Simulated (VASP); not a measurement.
# SrO: NMR shieldings, part 3 of 3

Aim: NMR shielding tensors and field gradients of SrO. The cell is of the rock-salt type, one of the forms listed for this formula. The start is a cell from a database of measured crystal structures.

VASP 6.6.1, plane waves and PAW; the level of theory is named at each step.

So far. Step 2 (Ground state): The cell has a gap of 3.26 eV on this mesh and a pressure of +3.9 GPa, which holds the misfit of the given cell and coordinates with this functional, and any error of cutoff, mesh and data sets. Spin-orbit coupling is left out, which can shift or reorder these edges.

The database entry behind the starting cell differs from later determinations by our own check (about 0.5 % short), so it need not match the best structure at ambient conditions.

### Step 4. Another functional

This step: chemical shifts by linear response (GIPAW), PBEsol; plane waves and PAW (Sr_sv, O) (VASP 6.6.1).

The functional is changed, to see how much the shieldings depend on it.

Input file INCAR:

```
SYSTEM = SrO
PREC = Accurate
ENCUT = 560
EDIFF = 1E-09
NELM = 100
ISMEAR = 0
SIGMA = 0.01
LREAL = .FALSE.
ALGO = Normal
GGA = PS
NBANDS = 14
LWAVE = .FALSE.
LCHARG = .FALSE.
KPAR = 4
LCHIMAG = .TRUE.
LEFG = .TRUE.
DQ = 0.001
ICHIBARE = 1
LNMR_SYM_RED = .TRUE.
```

Input file POSCAR:

```
SrO
1.0
    0.0000000000      2.5663000000      2.5663000000
    2.5663000000      0.0000000000      2.5663000000
    2.5663000000      2.5663000000      0.0000000000
Sr O
1 1
Direct
    0.5000000000      0.5000000000      0.5000000000
    0.0000000000      0.0000000000      0.0000000000
```

Input file KPOINTS:

```
Automatic mesh
0
Gamma
8 8 8
0 0 0
```

The projector-augmented-wave data sets are Sr_sv and O (PBE family, release 64).

On the command line:

```bash
$ mpirun -np 4 vasp_std
```

Log:

```text
[banner, memory and clock lines left out]
running    4 mpi-ranks, on    1 nodes
 distrk:  each k-point on    1 cores,    4 groups
 distr:  one band on    1 cores,    1 groups

 POSCAR found type information on POSCAR SrO
 POSCAR found :  2 types and       2 ions
|                                                                             |
|               ----> ADVICE to this user running VASP <----                  |
|                                                                             |
|     You enforced a specific xc type in the INCAR file but a different       |
|     [... a line on the potential file left out ...]
|     I HOPE YOU KNOW WHAT YOU ARE DOING!                                     |
|                                                                             |

 LDA part: xc-table for (Slater+PW92), standard interpolation
 POSCAR, INCAR and KPOINTS ok, starting setup
 FFT: planning ... GRIDC
 FFT: planning ... GRID_SOFT
 FFT: planning ... GRID
 WAVECAR not read
 entering main loop
       N       E                     dE             d eps       ncg     rms          rms(c)
DAV:   1     0.671862704106E+02    0.67186E+02   -0.82708E+03   812   0.114E+03
DAV:   2    -0.108468595135E+02   -0.78033E+02   -0.71458E+02  1112   0.230E+02
DAV:   3    -0.145688938613E+02   -0.37220E+01   -0.37030E+01  1212   0.444E+01
DAV:   4    -0.146157219065E+02   -0.46828E-01   -0.46815E-01   974   0.414E+00
DAV:   5    -0.146163442094E+02   -0.62230E-03   -0.62229E-03  1090   0.330E-01    0.172E+01
DAV:   6    -0.128047295504E+02    0.18116E+01   -0.62426E+00   842   0.197E+01    0.203E+01
DAV:   7    -0.126658100600E+02    0.13892E+00   -0.34869E-01   968   0.516E+00    0.118E+01
DAV:   8    -0.126387864369E+02    0.27024E-01   -0.12630E-01   986   0.361E+00    0.611E-01
DAV:   9    -0.126399580278E+02   -0.11716E-02   -0.63590E-03  1152   0.516E-01    0.232E-01
DAV:  10    -0.126400420251E+02   -0.83997E-04   -0.32391E-04   878   0.196E-01    0.111E-01
DAV:  11    -0.126401326803E+02   -0.90655E-04   -0.95132E-05   874   0.785E-02    0.286E-02
DAV:  12    -0.126401408035E+02   -0.81232E-05   -0.11232E-05   904   0.280E-02    0.194E-02
DAV:  13    -0.126401409615E+02   -0.15805E-06   -0.18245E-06   896   0.115E-02    0.267E-03
DAV:  14    -0.126401407021E+02    0.25947E-06   -0.85169E-08  1022   0.258E-03    0.108E-03
DAV:  15    -0.126401407201E+02   -0.17999E-07   -0.46844E-09   986   0.519E-04    0.333E-04
DAV:  16    -0.126401407105E+02    0.96122E-08   -0.46034E-10   658   0.261E-04    0.844E-05
DAV:  17    -0.126401407134E+02   -0.29193E-08   -0.10310E-10   418   0.966E-05    0.397E-05
DAV:  18    -0.126401407158E+02   -0.24738E-08   -0.29457E-11   442   0.477E-05    0.253E-05
DAV:  19    -0.126401407169E+02   -0.10818E-08   -0.78644E-12   418   0.220E-05    0.648E-06
DAV:  20    -0.126401407170E+02   -0.11914E-09   -0.48162E-12   406   0.976E-06
ion   1
     0.0000000    -0.0000000    -0.0000000    -0.0000000     0.0000000     0.0000000
     0.0000516    -0.0000000    -0.0000000    -0.0000000     0.0000000     0.0000000
     0.0000711    -0.0000000    -0.0000000    -0.0000000     0.0000000     0.0000000
     0.0000979    -0.0000000    -0.0000000    -0.0000000     0.0000000     0.0000000
     0.0001348    -0.0000000    -0.0000000    -0.0000000     0.0000000     0.0000000

     0.0000000    -0.0000000    -0.0000000    -0.0000000     0.0000000     0.0000000
     0.0000516    -0.0000000    -0.0000000    -0.0000000     0.0000000     0.0000000
     0.0000711    -0.0000000    -0.0000000    -0.0000000     0.0000000     0.0000000
     0.0000979    -0.0000000    -0.0000000    -0.0000000     0.0000000     0.0000000
     0.0001348    -0.0000000    -0.0000000    -0.0000000     0.0000000     0.0000000

ion   2
     0.0000000    -0.0000000     0.0000000    -0.0000000    -0.0000000    -0.0000000
     0.0000293    -0.0000000     0.0000000    -0.0000000    -0.0000000    -0.0000000
     0.0000403    -0.0000000     0.0000000    -0.0000000    -0.0000000    -0.0000000
     0.0000555    -0.0000000     0.0000000    -0.0000000    -0.0000000    -0.0000000
     0.0000765    -0.0000000     0.0000000    -0.0000000    -0.0000000    -0.0000000

     0.0000000    -0.0000000     0.0000000    -0.0000000    -0.0000000    -0.0000000
     0.0000293    -0.0000000     0.0000000    -0.0000000    -0.0000000    -0.0000000
     0.0000403    -0.0000000     0.0000000    -0.0000000    -0.0000000    -0.0000000
     0.0000555    -0.0000000     0.0000000    -0.0000000    -0.0000000    -0.0000000
     0.0000765    -0.0000000     0.0000000    -0.0000000    -0.0000000    -0.0000000

   1 F= -.12640141E+02 E0= -.12640141E+02  d E =-.436912E-15
DAV:   1    -0.160161939197E+03   -0.16016E+03    0.00000E+00     0   0.000E+00
DAV:   2    -0.160161939197E+03    0.00000E+00    0.00000E+00     0   0.000E+00
BDIR= 1  IDIR= 2  IQ= -1
DAV:   1    -0.320304566583E+03   -0.32030E+03   -0.78046E-03   830   0.855E-01
DAV:   2    -0.320304614323E+03   -0.47740E-04   -0.47740E-04   962   0.177E-01
DAV:   3    -0.320304614421E+03   -0.98045E-07   -0.98034E-07   994   0.736E-03
DAV:   4    -0.320304614422E+03   -0.84196E-09   -0.88686E-09  1024   0.671E-04
       N       E                     dE             d eps       ncg     rms
RMM:   1    -0.528177773184E+02   -0.52818E+02   -0.64342E+01  1490   0.423E+01
RMM:   2    -0.551060161525E+02   -0.22882E+01   -0.64058E+00  1726   0.820E+00
RMM:   3    -0.552111403321E+02   -0.10512E+00   -0.21249E-01  1703   0.139E+00
RMM:   4    -0.552169281985E+02   -0.57879E-02   -0.17617E-02  1776   0.289E-01
RMM:   5    -0.552171769463E+02   -0.24875E-03   -0.65375E-04  1751   0.488E-02
RMM:   6    -0.552171947372E+02   -0.17791E-04   -0.62541E-05  1721   0.107E-02
RMM:   7    -0.552171963365E+02   -0.15993E-05   -0.50210E-06  1547   0.229E-03
RMM:   8    -0.552171964910E+02   -0.15451E-06   -0.46570E-07  1347   0.551E-04
RMM:   9    -0.552171965078E+02   -0.16833E-07   -0.72236E-08  1224   0.168E-04
RMM:  10    -0.552171965087E+02   -0.84914E-09   -0.25476E-09  1034   0.639E-05
BDIR= 1  IDIR= 2  IQ=  0
DAV:   1    -0.320323880147E+03   -0.32032E+03   -0.24911E-12   406   0.386E-06
DAV:   2    -0.320323880147E+03   -0.10459E-10   -0.35773E-12   406   0.184E-06
       N       E                     dE             d eps       ncg     rms
RMM:   1    -0.528445412972E+02   -0.52845E+02   -0.64499E+01  1488   0.423E+01
RMM:   2    -0.551415372652E+02   -0.22970E+01   -0.64325E+00  1727   0.820E+00
RMM:   3    -0.552467882263E+02   -0.10525E+00   -0.21197E-01  1674   0.139E+00
RMM:   4    -0.552525441655E+02   -0.57559E-02   -0.17494E-02  1733   0.289E-01
RMM:   5    -0.552527910120E+02   -0.24685E-03   -0.64653E-04  1690   0.488E-02
[...]
RLQ:   7    -0.662524713949E+00   -0.15951E-07   -0.34315E-08  1113   0.350E-04
RLQ:   8    -0.662524714853E+00   -0.90347E-09   -0.21014E-09  1019   0.945E-05
BDIR= 3  IDIR= 1  IQ= -1
DAV:   1    -0.320339609642E+03   -0.32034E+03   -0.76796E-03   854   0.853E-01
DAV:   2    -0.320339661617E+03   -0.51975E-04   -0.51975E-04   914   0.174E-01
DAV:   3    -0.320339661748E+03   -0.13013E-06   -0.13010E-06  1044   0.738E-03
DAV:   4    -0.320339661749E+03   -0.15026E-08   -0.15081E-08   968   0.770E-04
DAV:   5    -0.320339661749E+03   -0.10442E-09   -0.72382E-10   688   0.932E-05
       N       E                     dE             d eps       ncg     rms
RMM:   1    -0.501931422120E+02   -0.50193E+02   -0.55974E+01  1568   0.417E+01
RMM:   2    -0.522353680973E+02   -0.20422E+01   -0.77939E+00  1757   0.779E+00
RMM:   3    -0.523312702490E+02   -0.95902E-01   -0.21274E-01  1722   0.136E+00
RMM:   4    -0.523373429735E+02   -0.60727E-02   -0.21439E-02  1836   0.283E-01
RMM:   5    -0.523376850679E+02   -0.34209E-03   -0.84586E-04  1762   0.569E-02
RMM:   6    -0.523377114354E+02   -0.26367E-04   -0.10758E-04  1784   0.124E-02
RMM:   7    -0.523377136315E+02   -0.21961E-05   -0.57192E-06  1562   0.256E-03
RMM:   8    -0.523377138324E+02   -0.20092E-06   -0.68026E-07  1341   0.596E-04
RMM:   9    -0.523377138523E+02   -0.19911E-07   -0.57904E-08  1224   0.165E-04
RMM:  10    -0.523377138540E+02   -0.16864E-08   -0.33031E-09  1085   0.617E-05
RMM:  11    -0.523377138541E+02   -0.13841E-09   -0.59434E-10  1003   0.453E-05
BDIR= 3  IDIR= 1  IQ=  0
DAV:   1    -0.320323880147E+03   -0.32032E+03   -0.24851E-12   406   0.386E-06
DAV:   2    -0.320323880147E+03   -0.37744E-10   -0.27400E-12   406   0.184E-06
       N       E                     dE             d eps       ncg     rms
RMM:   1    -0.501966417969E+02   -0.50197E+02   -0.56004E+01  1569   0.417E+01
RMM:   2    -0.522455387827E+02   -0.20489E+01   -0.78265E+00  1756   0.780E+00
RMM:   3    -0.523420482634E+02   -0.96509E-01   -0.21413E-01  1695   0.136E+00
RMM:   4    -0.523481021969E+02   -0.60539E-02   -0.21389E-02  1796   0.283E-01
RMM:   5    -0.523484455144E+02   -0.34332E-03   -0.85417E-04  1722   0.568E-02
RMM:   6    -0.523484721740E+02   -0.26660E-04   -0.10857E-04  1715   0.124E-02
RMM:   7    -0.523484744131E+02   -0.22392E-05   -0.58461E-06  1493   0.257E-03
RMM:   8    -0.523484746186E+02   -0.20545E-06   -0.69635E-07  1273   0.601E-04
RMM:   9    -0.523484746391E+02   -0.20580E-07   -0.60365E-08  1149   0.169E-04
RMM:  10    -0.523484746409E+02   -0.17226E-08   -0.34063E-09  1018   0.611E-05
RMM:  11    -0.523484746410E+02   -0.14241E-09   -0.60083E-10   933   0.449E-05
BDIR= 3  IDIR= 1  IQ=  1
DAV:   1    -0.320308348348E+03   -0.32031E+03   -0.76807E-03   860   0.853E-01
DAV:   2    -0.320308400259E+03   -0.51910E-04   -0.51910E-04   920   0.173E-01
DAV:   3    -0.320308400391E+03   -0.13202E-06   -0.13209E-06  1046   0.732E-03
DAV:   4    -0.320308400392E+03   -0.10222E-08   -0.99245E-09   976   0.662E-04
       N       E                     dE             d eps       ncg     rms
RMM:   1    -0.501996877460E+02   -0.50200E+02   -0.56034E+01  1569   0.417E+01
RMM:   2    -0.522551283491E+02   -0.20554E+01   -0.78580E+00  1755   0.780E+00
RMM:   3    -0.523521765174E+02   -0.97048E-01   -0.21484E-01  1725   0.136E+00
RMM:   4    -0.523582768188E+02   -0.61003E-02   -0.21608E-02  1837   0.283E-01
RMM:   5    -0.523586246611E+02   -0.34784E-03   -0.86350E-04  1762   0.570E-02
RMM:   6    -0.523586517698E+02   -0.27109E-04   -0.11058E-04  1785   0.125E-02
RMM:   7    -0.523586540585E+02   -0.22888E-05   -0.59608E-06  1565   0.258E-03
RMM:   8    -0.523586542683E+02   -0.20978E-06   -0.71312E-07  1343   0.606E-04
RMM:   9    -0.523586542895E+02   -0.21187E-07   -0.62369E-08  1228   0.170E-04
RMM:  10    -0.523586542913E+02   -0.17631E-08   -0.35463E-09  1085   0.613E-05
RMM:  11    -0.523586542914E+02   -0.14624E-09   -0.60623E-10  1002   0.443E-05
BDIR= 3  IDIR= 2  IQ= -1
DAV:   1    -0.320304566583E+03   -0.32030E+03   -0.78046E-03   830   0.855E-01
DAV:   2    -0.320304614323E+03   -0.47740E-04   -0.47740E-04   962   0.177E-01
DAV:   3    -0.320304614421E+03   -0.98054E-07   -0.98033E-07   994   0.736E-03
DAV:   4    -0.320304614422E+03   -0.88710E-09   -0.88695E-09  1024   0.671E-04
       N       E                     dE             d eps       ncg     rms
RMM:   1    -0.563210327858E+02   -0.56321E+02   -0.77921E+01  1535   0.429E+01
RMM:   2    -0.595069279186E+02   -0.31859E+01   -0.10630E+01  1726   0.912E+00
RMM:   3    -0.596505455458E+02   -0.14362E+00   -0.26492E-01  1697   0.163E+00
RMM:   4    -0.596590885506E+02   -0.85430E-02   -0.28667E-02  1788   0.361E-01
RMM:   5    -0.596595507854E+02   -0.46223E-03   -0.87298E-04  1735   0.688E-02
RMM:   6    -0.596595771529E+02   -0.26367E-04   -0.98127E-05  1726   0.154E-02
RMM:   7    -0.596595790886E+02   -0.19357E-05   -0.33217E-06  1535   0.295E-03
RMM:   8    -0.596595792065E+02   -0.11794E-06   -0.46262E-07  1329   0.710E-04
RMM:   9    -0.596595792154E+02   -0.88724E-08   -0.16959E-08  1196   0.158E-04
RMM:  10    -0.596595792161E+02   -0.75863E-09   -0.29709E-09  1047   0.619E-05
BDIR= 3  IDIR= 2  IQ=  0
DAV:   1    -0.320323880147E+03   -0.32032E+03   -0.24506E-12   406   0.386E-06
DAV:   2    -0.320323880147E+03    0.89642E-10   -0.34545E-12   406   0.184E-06
       N       E                     dE             d eps       ncg     rms
RMM:   1    -0.563003504108E+02   -0.56300E+02   -0.77776E+01  1535   0.429E+01
RMM:   2    -0.594688487288E+02   -0.31685E+01   -0.10558E+01  1727   0.910E+00
RMM:   3    -0.596106882359E+02   -0.14184E+00   -0.26070E-01  1673   0.163E+00
RMM:   4    -0.596194160277E+02   -0.87278E-02   -0.30387E-02  1751   0.362E-01
RMM:   5    -0.596198813875E+02   -0.46536E-03   -0.83451E-04  1704   0.681E-02
RMM:   6    -0.596199075104E+02   -0.26123E-04   -0.10207E-04  1663   0.154E-02
RMM:   7    -0.596199094000E+02   -0.18896E-05   -0.32126E-06  1476   0.293E-03
RMM:   8    -0.596199095134E+02   -0.11341E-06   -0.44513E-07  1259   0.705E-04
RMM:   9    -0.596199095215E+02   -0.81320E-08   -0.17060E-08  1120   0.155E-04
RMM:  10    -0.596199095221E+02   -0.57967E-09   -0.17633E-09   974   0.593E-05
BDIR= 3  IDIR= 2  IQ=  1
DAV:   1    -0.320342836333E+03   -0.32034E+03   -0.78053E-03   830   0.855E-01
DAV:   2    -0.320342884133E+03   -0.47800E-04   -0.47800E-04   956   0.177E-01
DAV:   3    -0.320342884230E+03   -0.97528E-07   -0.97525E-07  1000   0.738E-03
DAV:   4    -0.320342884231E+03   -0.76557E-09   -0.80190E-09  1016   0.653E-04
       N       E                     dE             d eps       ncg     rms
RMM:   1    -0.562460337788E+02   -0.56246E+02   -0.77299E+01  1532   0.429E+01
RMM:   2    -0.594293760403E+02   -0.31833E+01   -0.10655E+01  1729   0.914E+00
RMM:   3    -0.595701566290E+02   -0.14078E+00   -0.25544E-01  1697   0.163E+00
RMM:   4    -0.595791044178E+02   -0.89478E-02   -0.30837E-02  1787   0.369E-01
RMM:   5    -0.595796281217E+02   -0.52370E-03   -0.88489E-04  1736   0.706E-02
RMM:   6    -0.595796623062E+02   -0.34184E-04   -0.12486E-04  1725   0.166E-02
RMM:   7    -0.595796643635E+02   -0.20573E-05   -0.31252E-06  1530   0.296E-03
RMM:   8    -0.595796644748E+02   -0.11131E-06   -0.43736E-07  1329   0.713E-04
RMM:   9    -0.595796644826E+02   -0.77838E-08   -0.15726E-08  1194   0.157E-04
RMM:  10    -0.595796644833E+02   -0.65170E-09   -0.22248E-09  1042   0.620E-05
       N       E                     dE             d eps       ncg     rms
RLQ:   1    -0.580825655484E+00   -0.58083E+00   -0.11866E+00  1330   0.456E+00
RLQ:   2    -0.618659538470E+00   -0.37834E-01   -0.90240E-02  1460   0.707E-01
RLQ:   3    -0.619779174577E+00   -0.11196E-02   -0.21574E-03  1480   0.972E-02
RLQ:   4    -0.619831524837E+00   -0.52350E-04   -0.14171E-04  1447   0.221E-02
RLQ:   5    -0.619834861228E+00   -0.33364E-05   -0.71645E-06  1277   0.453E-03
RLQ:   6    -0.619835045786E+00   -0.18456E-06   -0.55170E-07  1088   0.103E-03
RLQ:   7    -0.619835057491E+00   -0.11705E-07   -0.25827E-08   921   0.229E-04
RLQ:   8    -0.619835058252E+00   -0.76072E-09   -0.18586E-09   810   0.718E-05
```

Run time: 2.2 min. Hardware: 4 MPI ranks of AMD EPYC 7R43, shared host; peak memory 0.79 GiB; 8.6 min of CPU time.

Parts of OUTCAR (step 4):

```text
The static configuration has the point symmetry O_h .

 Found     29 irreducible k-points:

   NELECT =      16.0000    total number of electrons

  Total        0.0127710      0.0127710      0.0127710      0.0000000      0.0000000      0.0000000
  in kB        0.6053177      0.6053177      0.6053177      0.0000000      0.0000000      0.0000000
  external PRESSURE =       0.6053177 kB  Pullay stress =       0.0000000 kB

 POSITION                                       TOTAL-FORCE (eV/Angst)
 -----------------------------------------------------------------------------------
      2.56630      2.56630      2.56630        -0.000000      0.000000     -0.000000
      0.00000      0.00000      0.00000         0.000000     -0.000000      0.000000
 -----------------------------------------------------------------------------------
    total drift:                                0.000000      0.000000      0.000000

  ORBITAL MAGNETIC SUSCEPTIBILITY, excluding core contribution
 -------------------------------------------------------------
  Approximate magnetic susceptibility, pGv (10^-6 cm^3/mole)
     1        -17.603797          0.000000          0.000000
     2          0.000000        -17.603797          0.000000
     3          0.000000          0.000000        -17.603797
 -------------------------------------------------------------
  Approximate magnetic susceptibility, vGv (10^-6 cm^3/mole)
     1        -14.301431          0.000000          0.000000
     2          0.000000        -14.301431          0.000000
     3         -0.000000         -0.000000        -14.301431

  BDIR labels direction of applied magnetic field (i.e. B0)
  For BDIR==1, B0 along x-axis, etc.
  Induced field listed along cartesian directions for each BDIR
 ------------------------------------------------------------------------------------------
                 EXCLUDING G=0 CONTRIBUTION              INCLUDING G=0 CONTRIBUTION
 ------------------------------------------------------------------------------------------
  ion  BDIR            X           Y           Z                X           Y           Z
          (   iso_shield        span        skew ) (   iso_shield        span        skew )
 ------------------------------------------------------------------------------------------
    1     1    2577.9603      0.0000      0.0000        2587.0474      0.0000      0.0000
          2      -0.0000   2577.9603      0.0000          -0.0000   2587.0474      0.0000
          3       0.0000      0.0000   2577.9603           0.0000      0.0000   2587.0474
          (    2577.9603      0.0000      0.0000 ) (    2587.0474      0.0000      0.0000 )

    2     1    -239.7391     -0.0000      0.0000        -230.6520     -0.0000      0.0000
          2       0.0000   -239.7391     -0.0000           0.0000   -230.6520     -0.0000
          3       0.0000      0.0000   -239.7391           0.0000      0.0000   -230.6520
          (    -239.7391      0.0000      0.0000 ) (    -230.6520      0.0000      0.0000 )
 ------------------------------------------------------------------------------------------

[... 10 parts as in an earlier step ...]

[... 1 further part left out ...]
```

The PAW data sets were made with PBE, which is usual practice but a small mismatch for other functionals.

Numbers from this step:

```yaml
free_energy_toten: -12.64 eV
fermi_energy: 1.564 eV
pressure: 0.06053 GPa
gap_on_the_k_mesh: 3.151 eV
least_direct_gap_on_the_k_mesh: 3.235 eV
```

Valence and core; the G = 0 term is that of a spherical sample. NMR shielding, by row:

```
atom  isotropic shielding (ppm)  span (ppm)  skew  isotropic shielding without the G = 0 term (ppm)
 Sr1                       2587           0     -                                              2578
  O2                     -230.7           0     -                                            -239.7
```

Electric field gradients, by row:

```
atom  Vxx (V/Å²)  Vyy (V/Å²)  Vzz (V/Å²)  asymmetry
 Sr1           0           0           0          -
  O2       0.001       0.001      -0.002          -
```

Against the first run the largest change is -27.9 ppm, on Sr1.

### Step 5. Summary

This step: chemical shifts by linear response (GIPAW), PBE, PBEsol; plane waves and PAW (VASP 6.6.1).

No new run; the numbers come from the runs before.

Isotropic shieldings. Cost is wall time times ranks on a shared host. Shieldings by setting:

```csv
run,ENCUT (eV),k mesh,Sr1 b (ppm),O2 a (ppm),cost (core minutes)
first run,560,8x8x8,2615,-213.5,9.07
another functional,560,8x8x8,2587,-230.7,8.67
```

### Step 6. Results

| Quantity | Value |
| --- | --- |
| Sr, isotropic shielding | 2615 ppm |
| O, isotropic shielding | -213.5 ppm |

In words: At PBE the isotropic shieldings are Sr 2615 ppm; O -213.5 ppm. In the first run all tensors are isotropic to 0.5 ppm, as the cubic site symmetry asks. In the undistorted cell the field gradients vanish by symmetry; what its table shows is numerical noise. Against the first shielding run, the one with another functional moves the shieldings by at most 28 ppm. Shifts were not obtained, since a shift is the shielding of a reference compound, computed alike, less these values. The G = 0 term is the part set by the sample's shape, taken here for a sphere. Spin-orbit effects on the shifts of and near heavy atoms are left out. No finer mesh was run. The cell is of the rock-salt type, one of the forms listed for this formula. The given cell is kept, although it stands at +3.9 GPa at PBE and ENCUT = 560 eV, which holds the mismatch of the given cell with this functional and any basis-set error.

[Lines on the potential files, build, host, timing and source positions are cut from VASP's logs without a mark.]

[Logs are printed without paths, hosts, clocks, repeated set-up lines and the standing remarks that a program may print on its own settings, such as how far it seeks lower states.]

[Hosts, paths, dates, database ids (printed as entryN), source tags and the programs' standing remarks are cut or masked in the printed files.]
